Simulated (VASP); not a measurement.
# In15HO24 (a cell with a defect) in VASP: single point with PBE

Aim: the single point of In15HO24 (a cell with a defect) with PBE.

All numbers are computed with VASP 6.6.1; they aren't measurements. Logs are shortened: lines on timing, memory, paths and dates and some standing lists are left out, and cuts for length are marked.

## 1. The cell of the first run

The cell holds a defect, 40 atoms: a = 8.910 Å, b = 8.910 Å, c = 8.910 Å, α = 109.47°, β = 109.47°, γ = 109.47°.

## 2. Single point, PBE, collinear spin

INCAR reads:

```
ALGO     = Normal         # electronic algorithm
EDIFF    = 1E-6           # SCF threshold, eV
ENCUT    = 520            # plane-wave cutoff, eV
GGA      = PE             # functional
GGA_COMPAT= False        
ISIF     = 2              # what is computed and relaxed
ISMEAR   = -1             # smearing method
ISPIN    = 2              # spin polarisation
LASPH    = True           # aspherical terms in the spheres
LCHARG   = True           # write CHGCAR
LELF     = True           # ELF
LORBIT   = 11             # projections on sites
LREAL    = Auto         
LVHAR    = True         
LWAVE    = False          # write WAVECAR
MAGMOM   = 0 0 0 0 0 0 0 0 0 0 0 0 0 0 0 0 0.3 0.05 0.04 0.22 0.05 0.18 0.02 0.03 0.05 0.1 0.03 0.1 0.01 0.02 0.03 0.05 0.06 0.04 0.09 0.03 0.02 0.26 0.31 0 # initial moments
NBANDS   = 200            # bands
NELM     = 200            # most SCF steps
NUPDOWN  = 2.0            # fixed moment
PREC     = Accurate       # precision mode
SIGMA    = 0.01           # smearing width, eV
```

KPOINTS reads:

```
Automatic mesh
0
Gamma
  1 1 1
  0.25 0.25 0.25
```

POSCAR reads:

```
In15HO24
1.0
   -5.1442825144      5.1442825144      5.1442825144
    5.1442825144     -5.1442825144      5.1442825144
    5.1442825144      5.1442825144     -5.1442825144
In O H
15 24 1
Direct
    0.2836152909      0.5321446704      0.7460833527
    0.7109256413      0.4665458049      0.2486883951
    0.0010053324      0.5020184802      0.0000833232
   -0.0021174337      0.0009217148      0.4990090553
    0.7480006255      0.2842450594      0.5306299743
    0.2374527901      0.7108592258      0.4621620837
    0.7892669628      0.0405536621      0.7541243894
    0.2171616017      0.9679391336      0.2492507895
    0.5309873717      0.7465695285      0.2785496587
    0.7519411401      0.7843185478      0.0331491261
    0.5004249015      0.0012876310     -0.0023125684
    0.2518187665      0.2202047758      0.9675382757
    0.4679082136      0.2544455203      0.7155529349
    0.9651650404      0.2503444727      0.2164758549
    0.0335670429      0.7520601069      0.7828631706
    0.5322734425      0.7739655469      0.5465882230
    0.7874103366      0.5412721313      0.5320621221
    0.5055606864      0.2324469693      0.9581909410
    0.7762894201      0.7338608668      0.2654490680
    0.2090114134      0.4617075358      0.4665907176
    0.2721142736      0.0095501737      0.0435926243
    0.4596016297      0.4705447675      0.2129789391
    0.9586256874      0.7304359545      0.9920524415
    0.7320192192      0.2234040107      0.2666334783
    0.9551592418      0.5059276676      0.2282101625
    0.2332870711      0.9619177481      0.5070195289
    0.0462052708      0.2753451129      0.0102941660
    0.0375060939      0.4930483419      0.7646946427
    0.7291976164      0.9915178959      0.9536244319
    0.2718848776      0.7355466253      0.2311230977
    0.9916612187      0.9578791358      0.7293715361
    0.7324415728      0.2670975220      0.7751320554
    0.2648296079      0.7768403738      0.7303677053
    0.2221072935      0.2678550606      0.7310925732
    0.4912123619      0.7664293909      0.0343303353
    0.0090971709      0.0453284587      0.2715801363
    0.7587069915      0.0327994073      0.4919787404
    0.5406978111      0.5354832834      0.7857576478
    0.4682198210      0.2109597404      0.4605829389
    0.5328894437      0.6681622868      0.5577560806
```

Potentials or basis: VASP PAW PBE potentials, release 64 (In_d, O, H).

The run is started by

```
cat potpaw_PBE.64/In_d/POTCAR potpaw_PBE.64/O/POTCAR potpaw_PBE.64/H/POTCAR > POTCAR
mpirun -np 1 vasp_std > vasp.out
```

OUTCAR:

```text
EDIFF = 1E-6
   ENCUT = 520
   GGA = PE
   ISIF = 2
   ISMEAR = -1
   ISPIN = 2
   LASPH = True
   LORBIT = 11
   LREAL = Auto
   NELM = 200
   NUPDOWN = 2.0
   PREC = Accurate

 ion  position               nearest neighbor table
   1  0.284  0.532  0.746-  20 2.15  28 2.17  34 2.18  38 2.19  35 2.25  33 2.29  13 3.38   6 3.40
                            11 3.42  10 3.44  15 3.45   4 3.87  14 3.88   9 3.90  12 3.90   3 3.91
   2  0.711  0.467  0.249-  25 2.17  22 2.17  17 2.17  19 2.19  18 2.26  24 2.29  12 3.37   9 3.37
                            11 3.40   5 3.40  14 3.45   6 3.85   4 3.90  10 3.90  13 3.91  15 3.91
   3  0.001  0.502  0.000-  32 2.19  25 2.19  28 2.21  30 2.21  23 2.21  27 2.21   7 3.37   6 3.37
                             8 3.40  15 3.41  14 3.42   5 3.42   9 3.86  10 3.87  12 3.88  13 3.89
   4  0.998  0.001  0.499-  19 2.17  34 2.17  36 2.22  26 2.22  31 2.22  37 2.23   7 3.39  10 3.40
                             9 3.41  12 3.42   8 3.42  13 3.43   6 3.86   1 3.87  14 3.88  15 3.88
   5  0.748  0.284  0.531-  39 2.15  24 2.17  37 2.19  17 2.19  28 2.26  32 2.28   2 3.40  13 3.41
                             3 3.42   7 3.43  15 3.43   8 3.89  11 3.89   4 3.89  14 3.89   1 3.92
   6  0.237  0.711  0.462-  26 2.15  20 2.16  33 2.17  25 2.22  30 2.25  16 2.28   3 3.37  14 3.37
                             1 3.40   8 3.44   9 3.50  15 3.85   2 3.85   4 3.86  11 3.90  13 3.97
   7  0.789  0.041  0.754-  29 2.15  32 2.20  31 2.21  16 2.22  27 2.23  37 2.23   3 3.37   4 3.39
                            12 3.39  14 3.40   5 3.43   9 3.49  11 3.88  15 3.90  10 3.92  13 3.92
   8  0.217  0.968  0.249-  39 2.12  21 2.16  36 2.23  23 2.24  30 2.25  26 2.27   3 3.40  10 3.41
                            15 3.42   4 3.42  13 3.42   6 3.44   5 3.89  11 3.90  12 3.91  14 3.91
   9  0.531  0.747  0.279-  22 2.13  35 2.16  30 2.17  37 2.23  19 2.26  16 2.31   2 3.37   4 3.41
[... 22 lines left out ...]
  25  0.955  0.506  0.228-   2 2.17   3 2.19   6 2.22  14 2.28
  26  0.233  0.962  0.507-   6 2.15   4 2.22  13 2.27   8 2.27
  27  0.046  0.275  0.010-  12 2.16   3 2.21   7 2.23  14 2.24
  28  0.038  0.493  0.765-   1 2.17   3 2.21   5 2.26  15 2.27
  29  0.729  0.992  0.954-   7 2.15  11 2.22  10 2.23  14 2.26
  30  0.272  0.736  0.231-   9 2.17   3 2.21   8 2.25   6 2.25
  31  0.992  0.958  0.729-  15 2.16   7 2.21   4 2.22  12 2.27
  32  0.732  0.267  0.775-   3 2.19  13 2.19   7 2.20   5 2.28
  33  0.265  0.777  0.730-   6 2.17  11 2.18  15 2.22   1 2.29
  34  0.222  0.268  0.731-   4 2.17   1 2.18  12 2.23  13 2.28
  35  0.491  0.766  0.034-   9 2.16  11 2.20   1 2.25  10 2.28
  36  0.009  0.045  0.272-  14 2.16   4 2.22   8 2.23  10 2.25
  37  0.759  0.033  0.492-   5 2.19   4 2.23   9 2.23   7 2.23
  38  0.541  0.535  0.786-  10 2.12  13 2.16   1 2.19
  39  0.468  0.211  0.461-   8 2.12   5 2.15  13 2.17
  40  0.533  0.668  0.558-  16 0.98

  LATTYP: Found a body centered cubic cell.
 ALAT       =    10.2885650288

  Lattice vectors:

 A1 = (  -5.1442825144,   5.1442825144,   5.1442825144)
 A2 = (   5.1442825144,  -5.1442825144,   5.1442825144)
 A3 = (   5.1442825144,   5.1442825144,  -5.1442825144)

Analysis of symmetry for initial positions (statically):
=====================================================================
 Subroutine PRICEL returns:
 Original cell was already a primitive cell.

 Routine SETGRP: Setting up the symmetry group for a
 body centered cubic supercell.

 Subroutine GETGRP returns: Found  1 space group operations
 (whereof  1 operations were pure point group operations)
 out of a pool of 48 trial point group operations.

The static configuration has the point symmetry C_1 .

Analysis of symmetry for dynamics (positions and initial velocities):
=====================================================================
 Subroutine PRICEL returns:
 Original cell was already a primitive cell.

 Routine SETGRP: Setting up the symmetry group for a
 body centered cubic supercell.

 Subroutine GETGRP returns: Found  1 space group operations
 (whereof  1 operations were pure point group operations)
 out of a pool of 48 trial point group operations.

The dynamic configuration has the point symmetry C_1 .

Analysis of structural, dynamic, and magnetic symmetry:
[... 154 lines left out ...]
   PREC   = accura    normal or accurate (medium, high low for compatibility)
   ISTART =      0    job   : 0-new  1-cont  2-samecut
   ICHARG =      2    charge: 1-file 2-atom 10-const
   ISPIN  =      2    spin polarized calculation?
   LNONCOLLINEAR =      F non collinear calculations
   LSORBIT =      F    spin-orbit coupling
   LASPH  =      T    aspherical Exc in radial PAW
   ENCUT  =  520.0 eV  38.22 Ry    6.18 a.u.  16.57 16.57 16.57*2*pi/ulx,y,z
   NELM   =    200;   NELMIN=  2; NELMDL= -5     # of ELM steps
   EDIFF  = 0.1E-05   stopping-criterion for ELM
   LREAL  =      T    real-space projection
   EDIFFG = 0.1E-04   stopping-criterion for IOM
   NSW    =      0    number of steps for IOM
   IBRION =     -1    ionic relax: 0-MD 1-quasi-New 2-CG
   NFREE  =      0    steps in history (QN), initial steepest desc. (CG)
   ISIF   =      2    stress and relaxation
   ISYM   =      2    0-nonsym 1-usesym 2-fastsym
   POTIM  = 0.5000    time-step for ionic-motion
   TEBEG  =    0.0;   TEEND  =   0.0 temperature during run
   PSTRESS=    0.0 pullay stress
   NELECT =     340.0000    total number of electrons
   NUPDOWN=       2.0000    fix difference up-down
   EMIN   =  10.00;   EMAX   =-10.00  energy-range for DOS
   EFERMI =   0.00;   METHOD = LEGACY
   ISMEAR =    -1;   SIGMA  =   0.01  broadening in eV -4-tet -1-fermi 0-gaus
   EFERMI_NEDOS =   21; number of points for ismear=-14 and -15
   IALGO  =     38    algorithm
   IMIX   =      4    mixing-type and parameters
     AMIX     =   0.40;   BMIX     =  1.00
     AMIX_MAG =   1.60;   BMIX_MAG =  1.00
  volume/ion in A,a.u.               =      13.61        91.87
  Fermi-wavevector in a.u.,A,eV,Ry     =   1.399232  2.644165 26.638161  1.957850
  Thomas-Fermi vector in A             =   2.522312
   LORBIT       =     11    0 simple, 1 ext, 2 COOP (PROOUT), +10 PAW based schemes
   GGA     = PE    functional components
   LHFCALC =     F    Hartree Fock is set to
   AEXX    =    0.0000 exact exchange contribution
   IVDW    =     0    specifies the selected vdW correction
   LEPSILON=     F    determine dielectric tensor
   LRPA    =     F    only Hartree local field effects (RPA)
 spin polarized calculation
  energy-cutoff  :      520.00
  volume of cell :      544.55
 maximum number of plane-waves:     14672
 NGX is ok and might be reduce to    70
   NGX = 33   NGY = 33   NGZ = 33

 number of electron     340.0000022 magnetization       2.0000004

 Free energy of the ion-electron system (eV)
  ---------------------------------------------------
  ext. energy  EPLUGINS =         0.00000000
  ---------------------------------------------------
  free energy    TOTEN  =      -218.43548378 eV

  energy without entropy =     -218.43105659  energy(sigma->0) =     -218.43327018

 E-fermi :   4.5092     XC(G=0): -10.5336

 val. band max:        4.4785747026   @ k =   0.2500   0.2500   0.2500
 cond. band min:       4.5398458893   @ k =   0.2500   0.2500   0.2500
 fundamental gap:      0.0612711867
 Fermi energy:         4.5873574041

 spin component 1

 k-point     1 :       0.2500    0.2500    0.2500
  band No.  band energies     occupation
      1     -14.1695      1.00000
      2     -12.9080      1.00000
      3     -12.8759      1.00000
      4     -12.8602      1.00000
      5     -12.6965      1.00000
      6     -12.5151      1.00000
[... 174 lines left out ...]
    181      10.2534      0.00000
    182      10.3036      0.00000
 Fermi energy:         4.5092006841

 spin component 2

 k-point     1 :       0.2500    0.2500    0.2500
  band No.  band energies     occupation
      1     -14.1669      1.00000
      2     -12.8375      1.00000
      3     -12.7897      1.00000
      4     -12.7816      1.00000
      5     -12.5798      1.00000
      6     -12.4571      1.00000
[... 174 lines left out ...]
    181      10.2960      0.00000
    182      10.3486      0.00000
 [bands above 182 left out]

------------------------ aborting loop because EDIFF is reached ----------------------------------------

  FORCE on cell =-STRESS in cart. coord.  units (eV):
  Direction    XX          YY          ZZ          XY          YZ          ZX
  --------------------------------------------------------------------------------------
  -------------------------------------------------------------------------------------
  Total        4.4257025      3.6481029      3.9810703      0.5786375      0.7441317      0.1572996
  in kB       13.0214209     10.7335464     11.7132120      1.7024827      2.1894042      0.4628110
  external PRESSURE =      11.8227264 kB  Pullay stress =       0.0000000 kB

 VOLUME and BASIS-vectors are now :
 -----------------------------------------------------------------------------
  energy-cutoff  :      520.00
  volume of cell :      544.55
      direct lattice vectors                 reciprocal lattice vectors
    -5.144282514  5.144282514  5.144282514     0.000000000  0.097195284  0.097195284
     5.144282514 -5.144282514  5.144282514     0.097195284  0.000000000  0.097195284
     5.144282514  5.144282514 -5.144282514     0.097195284  0.097195284  0.000000000

 POSITION                                       TOTAL-FORCE (eV/Angst)
 -----------------------------------------------------------------------------------
      5.11657      2.55956      0.35844         0.006040      0.013947     -0.000192
      0.02216      2.53648      4.77792        -0.001531     -0.001021      0.007622
      2.57778     -2.57692      2.58727         0.015844      0.002753      0.012144
     -2.56160      7.69569      2.57109        -0.001995      0.004822      0.008430
      0.34402      5.11540      2.58045         0.002843      0.009195     -0.005167
      4.81283     -0.05784      2.50089         0.010375     -0.002252      0.036784
[... 32 lines left out ...]
      1.04595      3.69279      1.12452        -0.000195     -0.015880      0.021264
      3.56514      2.17337      3.30929        -0.050227      0.056869     -0.050143
 -----------------------------------------------------------------------------------
    total drift:                                0.014316     -0.040757      0.038775

  FREE ENERGIE OF THE ION-ELECTRON SYSTEM (eV)
  ---------------------------------------------------
  free  energy   TOTEN  =      -218.4354837774 eV

  energy  without entropy=     -218.4310565852  energy(sigma->0) =     -218.43327018

 total charge

# of ion       s       p       d       tot
------------------------------------------
    1        0.636   0.622  10.045  11.303
    2        0.636   0.617  10.043  11.296
    3        0.637   0.617  10.048  11.303
    4        0.638   0.616  10.046  11.300
    5        0.634   0.615  10.042  11.291
    6        0.640   0.621  10.040  11.301
[... 32 lines left out ...]
   39        1.576   3.361   0.000   4.937
   40        0.595   0.119   0.000   0.714
--------------------------------------------------
tot         47.821  91.299 150.636 289.755

 magnetization (x)

# of ion       s       p       d       tot
------------------------------------------
    1       -0.005  -0.005   0.002  -0.008
    2       -0.004  -0.005   0.001  -0.007
    3       -0.003  -0.002   0.003  -0.001
    4       -0.003  -0.002   0.003  -0.001
    5       -0.005  -0.005   0.001  -0.009
    6       -0.005  -0.004   0.006  -0.003
[... 32 lines left out ...]
   39        0.004   0.253   0.000   0.257
   40       -0.000  -0.000   0.000  -0.000
--------------------------------------------------
tot         -0.039   1.647   0.050   1.658
```

It took 31 min on 1 thread of Intel Xeon 8259CL, shared host; peak memory 1 GiB.

What came out:

- Free energy: -218.4355 eV
- Pressure: 1.2 GPa
- Largest force: 0.091 eV/Å
- Net moment: 2.00 μB per cell
- Site moments: In -0.01, -0.00 (each value once); O +0.00, +0.25, +0.04, +0.03, +0.18, +0.15, +0.02, +0.08, +0.01, +0.05, +0.07, +0.21, +0.26 (each value once); H -0.00 μB
- Valence electrons inside the program's atomic spheres: In 11.30, 11.29, 11.31 (each value once); O 5.11, 4.93, 4.99, 4.96, 4.98, 4.97, 4.94 (each value once); H 0.71

Forces in eV/Å, atoms in the order of the input:
```
In   0.006  0.014  0.000
In  -0.002 -0.001  0.008
In   0.016  0.003  0.012
In  -0.002  0.005  0.008
In   0.003  0.009 -0.005
In   0.010 -0.002  0.037
In  -0.009 -0.006 -0.023
In   0.000 -0.014 -0.022
In   0.019  0.002 -0.006
In   0.001 -0.002  0.009
In   0.004 -0.011 -0.011
In  -0.005 -0.002 -0.008
In   0.000 -0.003 -0.008
In  -0.006 -0.003  0.015
In   0.024  0.012 -0.001
O    0.043 -0.017  0.051
O    0.002 -0.015  0.001
O   -0.004  0.015  0.005
O   -0.016  0.006 -0.007
O   -0.017  0.031  0.000
O   -0.001  0.001  0.007
O    0.010  0.007 -0.025
O   -0.009 -0.004 -0.001
O    0.003  0.007 -0.002
O   -0.002 -0.013 -0.003
O    0.013 -0.006  0.003
O    0.002  0.013  0.002
O   -0.006  0.001 -0.009
O   -0.005 -0.007  0.003
O   -0.016 -0.022  0.014
O    0.003 -0.018 -0.002
O   -0.005 -0.005 -0.008
O    0.001  0.002  0.000
O    0.011  0.000  0.002
O    0.009 -0.009 -0.004
O   -0.004 -0.001 -0.003
O    0.001 -0.001 -0.017
O   -0.023 -0.006  0.014
O    0.000 -0.016  0.021
H   -0.050  0.057 -0.050
```

Caveat: the k points lie up to 0.86 Å⁻¹ apart; spin-orbit coupling is left out, which moves the levels of the heavy elements; the total moment is fixed, so each spin has its own Fermi level.
